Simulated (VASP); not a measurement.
# TiRh3 (Pm-3m) in VASP: a series of runs

The runs below take TiRh3 through single point, relaxation of the atoms, with r2SCAN.

All numbers are computed with VASP 6.6.1; they aren't measurements. Logs are shortened: lines on timing, memory, paths and dates and some standing lists are left out, and cuts for length are marked.

## (1) The cell of the first run

The structure is cubic, space group Pm-3m (No. 221). Conventional cell: a = 3.847 Å, b = 3.847 Å, c = 3.847 Å, α = 90.00°, β = 90.00°, γ = 90.00°. Ti (site symmetry m-3m) has 12 Rh at 2.72 Å within 3.6 Å. Within 3.6 Å of Rh (site symmetry 4/mmm) lie 4 Ti at 2.72 Å and 8 Rh at 2.72 Å.

## (2) Single point, r2SCAN

Contents of POSCAR:

```
TiRh3
1.0
    3.8468577200      0.0000000000      0.0000000000
    0.0000000000      3.8468577200      0.0000000000
    0.0000000000      0.0000000000      3.8468577200
Ti Rh
1 3
Direct
    0.0000000000      0.0000000000      0.0000000000
    0.0000000000      0.5000000000      0.5000000000
    0.5000000000      0.0000000000      0.5000000000
    0.5000000000      0.5000000000      0.0000000000
```

Contents of INCAR.step1:

```
PREC = Accurate
ENCUT = 520
ISMEAR = -1
SIGMA = 0.1
LREAL = F
LASPH = T
NELM = 60
NBANDS = 36
GGA = PE
ALGO = Normal
EDIFF = 1E-4
LWAVE = T
LCHARG = F
```

Contents of INCAR.step2:

```
PREC = Accurate
ENCUT = 520
EDIFF = 1E-7
ISMEAR = -1
SIGMA = 0.1
LREAL = F
LASPH = T
NELM = 60
ALGO = Normal
ISIF = 2
LWAVE = F
LCHARG = F
METAGGA = R2SCAN
LMIXTAU = T
NBANDS = 36
ISTART = 1
```

Contents of KPOINTS:

```
Automatic mesh
0
Gamma
  9 9 9
```

Potentials or basis: VASP PAW PBE potentials, release 64 (Ti_sv, Rh_pv).

On the command line:

```sh
cat potpaw_PBE.64/Ti_sv/POTCAR potpaw_PBE.64/Rh_pv/POTCAR > POTCAR
cp INCAR.step1 INCAR
mpirun -np 1 vasp_std > vasp.out
cp INCAR.step2 INCAR
mpirun -np 1 vasp_std > vasp.out
```

OUTCAR:

```text
PREC = Accurate
   ENCUT = 520
   EDIFF = 1E-7
   ISMEAR = -1
   LREAL = F
   LASPH = T
   NELM = 60
   ISIF = 2
   METAGGA = R2SCAN
   ISTART = 1

 ion  position               nearest neighbor table
   1  0.000  0.000  0.000-   2 2.72   3 2.72   4 2.72   2 2.72   3 2.72   2 2.72   4 2.72   2 2.72
                             3 2.72   4 2.72   3 2.72   4 2.72
   2  0.000  0.500  0.500-   1 2.72   3 2.72   4 2.72   1 2.72   4 2.72   1 2.72   3 2.72   1 2.72
                             3 2.72   4 2.72   4 2.72   3 2.72
   3  0.500  0.000  0.500-   1 2.72   2 2.72   4 2.72   1 2.72   4 2.72   2 2.72   4 2.72   4 2.72
                             1 2.72   2 2.72   1 2.72   2 2.72
   4  0.500  0.500  0.000-   1 2.72   2 2.72   3 2.72   2 2.72   3 2.72   1 2.72   3 2.72   3 2.72
                             1 2.72   2 2.72   2 2.72   1 2.72

  LATTYP: Found a simple cubic cell.
 ALAT       =     3.8468577200

  Lattice vectors:

 A1 = (   3.8468577200,   0.0000000000,   0.0000000000)
 A2 = (   0.0000000000,   3.8468577200,   0.0000000000)
 A3 = (   0.0000000000,   0.0000000000,   3.8468577200)

Analysis of symmetry for initial positions (statically):
=====================================================================
 Subroutine PRICEL returns:
 Original cell was already a primitive cell.

 Routine SETGRP: Setting up the symmetry group for a
 simple cubic supercell.

 Subroutine GETGRP returns: Found 48 space group operations
 (whereof 48 operations were pure point group operations)
 out of a pool of 48 trial point group operations.

The static configuration has the point symmetry O_h .

Analysis of symmetry for dynamics (positions and initial velocities):
=====================================================================
 Subroutine PRICEL returns:
 Original cell was already a primitive cell.

 Routine SETGRP: Setting up the symmetry group for a
 simple cubic supercell.

 Subroutine GETGRP returns: Found 48 space group operations
 (whereof 48 operations were pure point group operations)
 out of a pool of 48 trial point group operations.

The dynamic configuration has the point symmetry O_h .

 Subroutine INISYM returns: Found 48 space group operations
 (whereof 48 operations are pure point group operations),
 and found     1 'primitive' translations

----------------------------------------------------------------------------------------

                                     Primitive cell

  volume of cell :      56.9270

  direct lattice vectors                    reciprocal lattice vectors
     3.846857720  0.000000000  0.000000000     0.259952427  0.000000000  0.000000000
     0.000000000  3.846857720  0.000000000     0.000000000  0.259952427  0.000000000
     0.000000000  0.000000000  3.846857720     0.000000000  0.000000000  0.259952427

  length of vectors
     3.846857720  3.846857720  3.846857720     0.259952427  0.259952427  0.259952427

  position of ions in fractional coordinates (direct lattice)
     0.000000000  0.000000000  0.000000000
     0.000000000  0.500000000  0.500000000
     0.500000000  0.000000000  0.500000000
     0.500000000  0.500000000  0.000000000

  ion indices of the primitive-cell ions
   primitive index   ion index
                 1           1
                 2           2
                 3           3
                 4           4

----------------------------------------------------------------------------------------

 KPOINTS: Automatic mesh

Automatic generation of k-mesh.
 Grid dimensions read from file:
 generate k-points for:    9    9    9

 Generating k-lattice:

  Cartesian coordinates                     Fractional coordinates (reciprocal lattice)
     0.028883603  0.000000000  0.000000000     0.111111111  0.000000000  0.000000000
     0.000000000  0.028883603  0.000000000     0.000000000  0.111111111  0.000000000
     0.000000000  0.000000000  0.028883603     0.000000000  0.000000000  0.111111111

  Length of vectors
     0.028883603  0.028883603  0.028883603

  Shift w.r.t. Gamma in fractional coordinates (k-lattice)
     0.000000000  0.000000000  0.000000000

 Subroutine IBZKPT returns following result:
 ===========================================

 Found     35 irreducible k-points:

 Following reciprocal coordinates:
            Coordinates               Weight
  0.000000  0.000000  0.000000      1.000000
  0.111111  0.000000  0.000000      6.000000
  0.222222  0.000000  0.000000      6.000000
  0.333333  0.000000  0.000000      6.000000
  0.444444  0.000000  0.000000      6.000000
  0.111111  0.111111  0.000000     12.000000
[... 16 lines left out ...]
  0.333333  0.333333  0.111111     24.000000
  0.444444  0.333333  0.111111     48.000000
 [... further k-points ...]
   k-points           NKPTS =     35   k-points in BZ     NKDIM =     35   number of bands    NBANDS=     36
   number of dos      NEDOS =    301   number of ions     NIONS =      4
   total plane-waves  NPLWV =  27000
   dimension x,y,z NGX =    30 NGY =   30 NGZ =   30
   dimension x,y,z NGXF=    60 NGYF=   60 NGZF=   60
   ions per type =               1   3
   NGX,Y,Z   is equivalent  to a cutoff of  12.96, 12.96, 12.96 a.u.
   NGXF,Y,Z  is equivalent  to a cutoff of  25.93, 25.93, 25.93 a.u.
 SYSTEM =  unknown system
   PREC   = accura    normal or accurate (medium, high low for compatibility)
   ISTART =      1    job   : 0-new  1-cont  2-samecut
   ICHARG =      0    charge: 1-file 2-atom 10-const
   ISPIN  =      1    spin polarized calculation?
   LNONCOLLINEAR =      F non collinear calculations
   LSORBIT =      F    spin-orbit coupling
   LASPH  =      T    aspherical Exc in radial PAW
   ENCUT  =  520.0 eV  38.22 Ry    6.18 a.u.   7.15  7.15  7.15*2*pi/ulx,y,z
   NELM   =     60;   NELMIN=  2; NELMDL=  0     # of ELM steps
   EDIFF  = 0.1E-06   stopping-criterion for ELM
   LREAL  =      F    real-space projection
   EDIFFG = 0.1E-05   stopping-criterion for IOM
   NSW    =      0    number of steps for IOM
   IBRION =     -1    ionic relax: 0-MD 1-quasi-New 2-CG
   NFREE  =      0    steps in history (QN), initial steepest desc. (CG)
   ISIF   =      2    stress and relaxation
   ISYM   =      2    0-nonsym 1-usesym 2-fastsym
   POTIM  = 0.5000    time-step for ionic-motion
   TEBEG  =    0.0;   TEEND  =   0.0 temperature during run
   PSTRESS=    0.0 pullay stress
   NELECT =      57.0000    total number of electrons
   NUPDOWN=      -1.0000    fix difference up-down
   EMIN   =  10.00;   EMAX   =-10.00  energy-range for DOS
   EFERMI =   0.00;   METHOD = LEGACY
   ISMEAR =    -1;   SIGMA  =   0.10  broadening in eV -4-tet -1-fermi 0-gaus
   EFERMI_NEDOS =   21; number of points for ismear=-14 and -15
   IALGO  =     38    algorithm
   IMIX   =      4    mixing-type and parameters
     AMIX     =   0.40;   BMIX     =  1.00
     AMIX_MAG =   1.60;   BMIX_MAG =  1.00
  volume/ion in A,a.u.               =      14.23        96.04
  Fermi-wavevector in a.u.,A,eV,Ry     =   1.637798  3.094989 36.496025  2.682382
  Thomas-Fermi vector in A             =   2.728878
   LORBIT       =      0    0 simple, 1 ext, 2 COOP (PROOUT), +10 PAW based schemes
   METAGGA = R2SCAN    functional components
   LHFCALC =     F    Hartree Fock is set to
   AEXX    =    0.0000 exact exchange contribution
   IVDW    =     0    specifies the selected vdW correction
   LEPSILON=     F    determine dielectric tensor
   LRPA    =     F    only Hartree local field effects (RPA)
 non-spin polarized calculation
  energy-cutoff  :      520.00
  volume of cell :       56.93
 maximum number of plane-waves:      1551
 NGX is ok and might be reduce to    30
   NGX = 15   NGY = 15   NGZ = 15

 number of electron      57.0000041 magnetization

 Free energy of the ion-electron system (eV)
  ---------------------------------------------------
  ext. energy  EPLUGINS =         0.00000000
  ---------------------------------------------------
  free energy    TOTEN  =       -88.10512252 eV

  energy without entropy =      -87.99185872  energy(sigma->0) =      -88.04849062

 E-fermi :  10.8602     XC(G=0): -14.6110

 val. band max:       10.8369671873   @ k =   0.2222   0.2222   0.0000
 cond. band min:      10.8675824716   @ k =   0.3333   0.1111   0.1111
 fundamental gap:      0.0306152843
 Fermi energy:        10.8601594655

 k-point     1 :       0.0000    0.0000    0.0000
  band No.  band energies     occupation
      1     -48.6296      2.00000
      2     -37.0951      2.00000
      3     -37.0951      2.00000
      4     -37.0951      2.00000
      5     -36.8076      2.00000
      6     -36.8076      2.00000
[... 28 lines left out ...]
     35      14.5301      0.00000
     36      14.5301      0.00000

 k-point     2 :       0.1111    0.0000    0.0000
  band No.  band energies     occupation
      1     -48.6297      2.00000
      2     -37.0868      2.00000
      3     -37.0868      2.00000
      4     -37.0816      2.00000
      5     -36.8101      2.00000
      6     -36.8101      2.00000
[... 28 lines left out ...]
     35      14.1309      0.00000
     36      15.5998      0.00000

 k-point     3 :       0.2222    0.0000    0.0000
  band No.  band energies     occupation
      1     -48.6299      2.00000
      2     -37.0638      2.00000
      3     -37.0638      2.00000
      4     -37.0423      2.00000
      5     -36.8183      2.00000
      6     -36.8183      2.00000
[... 28 lines left out ...]
     35      14.1182      0.00000
     36      17.0911      0.00000
[... 742 lines left out ...]
 k-point    23 :       0.3333    0.3333    0.1111
  band No.  band energies     occupation
      1     -48.6296      2.00000
      2     -37.0841      2.00000
      3     -36.9944      2.00000
      4     -36.9281      2.00000
      5     -36.9127      2.00000
      6     -36.8413      2.00000
[... 28 lines left out ...]
     35      14.5888      0.00000
     36      15.5560      0.00000

 k-point    24 :       0.4444    0.3333    0.1111
  band No.  band energies     occupation
      1     -48.6295      2.00000
      2     -37.0710      2.00000
      3     -37.0234      2.00000
      4     -36.9245      2.00000
      5     -36.9100      2.00000
      6     -36.8522      2.00000
[... 28 lines left out ...]
     35      13.8519      0.00000
     36      16.1449      0.00000

 [... further k-points ...]

------------------------ aborting loop because EDIFF is reached ----------------------------------------

  FORCE on cell =-STRESS in cart. coord.  units (eV):
  Direction    XX          YY          ZZ          XY          YZ          ZX
  --------------------------------------------------------------------------------------
  -------------------------------------------------------------------------------------
  Total       -1.3263375     -1.3263375     -1.3263375     -0.0000000     -0.0000000      0.0000000
  in kB      -37.3289924    -37.3289924    -37.3289924     -0.0000000     -0.0000000      0.0000000
  external PRESSURE =     -37.3289924 kB  Pullay stress =       0.0000000 kB

 VOLUME and BASIS-vectors are now :
 -----------------------------------------------------------------------------
  energy-cutoff  :      520.00
  volume of cell :       56.93
      direct lattice vectors                 reciprocal lattice vectors
     3.846857720  0.000000000  0.000000000     0.259952427  0.000000000  0.000000000
     0.000000000  3.846857720  0.000000000     0.000000000  0.259952427  0.000000000
     0.000000000  0.000000000  3.846857720     0.000000000  0.000000000  0.259952427

 POSITION                                       TOTAL-FORCE (eV/Angst)
 -----------------------------------------------------------------------------------
      0.00000      0.00000      0.00000         0.000000      0.000000      0.000000
      0.00000      1.92343      1.92343         0.000000      0.000000      0.000000
      1.92343      0.00000      1.92343         0.000000      0.000000      0.000000
      1.92343      1.92343      0.00000         0.000000      0.000000      0.000000
 -----------------------------------------------------------------------------------
    total drift:                                0.000000      0.000000     -0.000000

  FREE ENERGIE OF THE ION-ELECTRON SYSTEM (eV)
  ---------------------------------------------------
  free  energy   TOTEN  =       -88.1051225204 eV

  energy  without entropy=      -87.9918587222  energy(sigma->0) =      -88.04849062
```

Wall time 2.5 min (1 thread of AMD EPYC 9R45 (Zen 5), shared host); peak memory 0.18 GiB.

What came out:

| Item | Value |
| --- | --- |
| Free energy | -88.1051 eV |
| Pressure | -3.7 GPa |
| Band gap on the k mesh | zero (an odd number of electrons rules out a gap without spin polarisation) |

Levels at points of the mesh, in eV from the Fermi level:
| k point | band 27 | band 28 | band 29 | band 30 | band 31 | band 32 |
| --- | --- | --- | --- | --- | --- | --- |
| (0.00, 0.00, 0.00) | 1.31 | 1.31 | 1.31 | 2.68 | 2.68 | 3.28 |

Caveat: the cell stands under tension; the PAW data sets were made with another functional, which shifts forces and pressure a little.

(Continued in part 2 of 2.)

The gap in the log of VASP goes by the Fermi energy; the results here count the filled bands.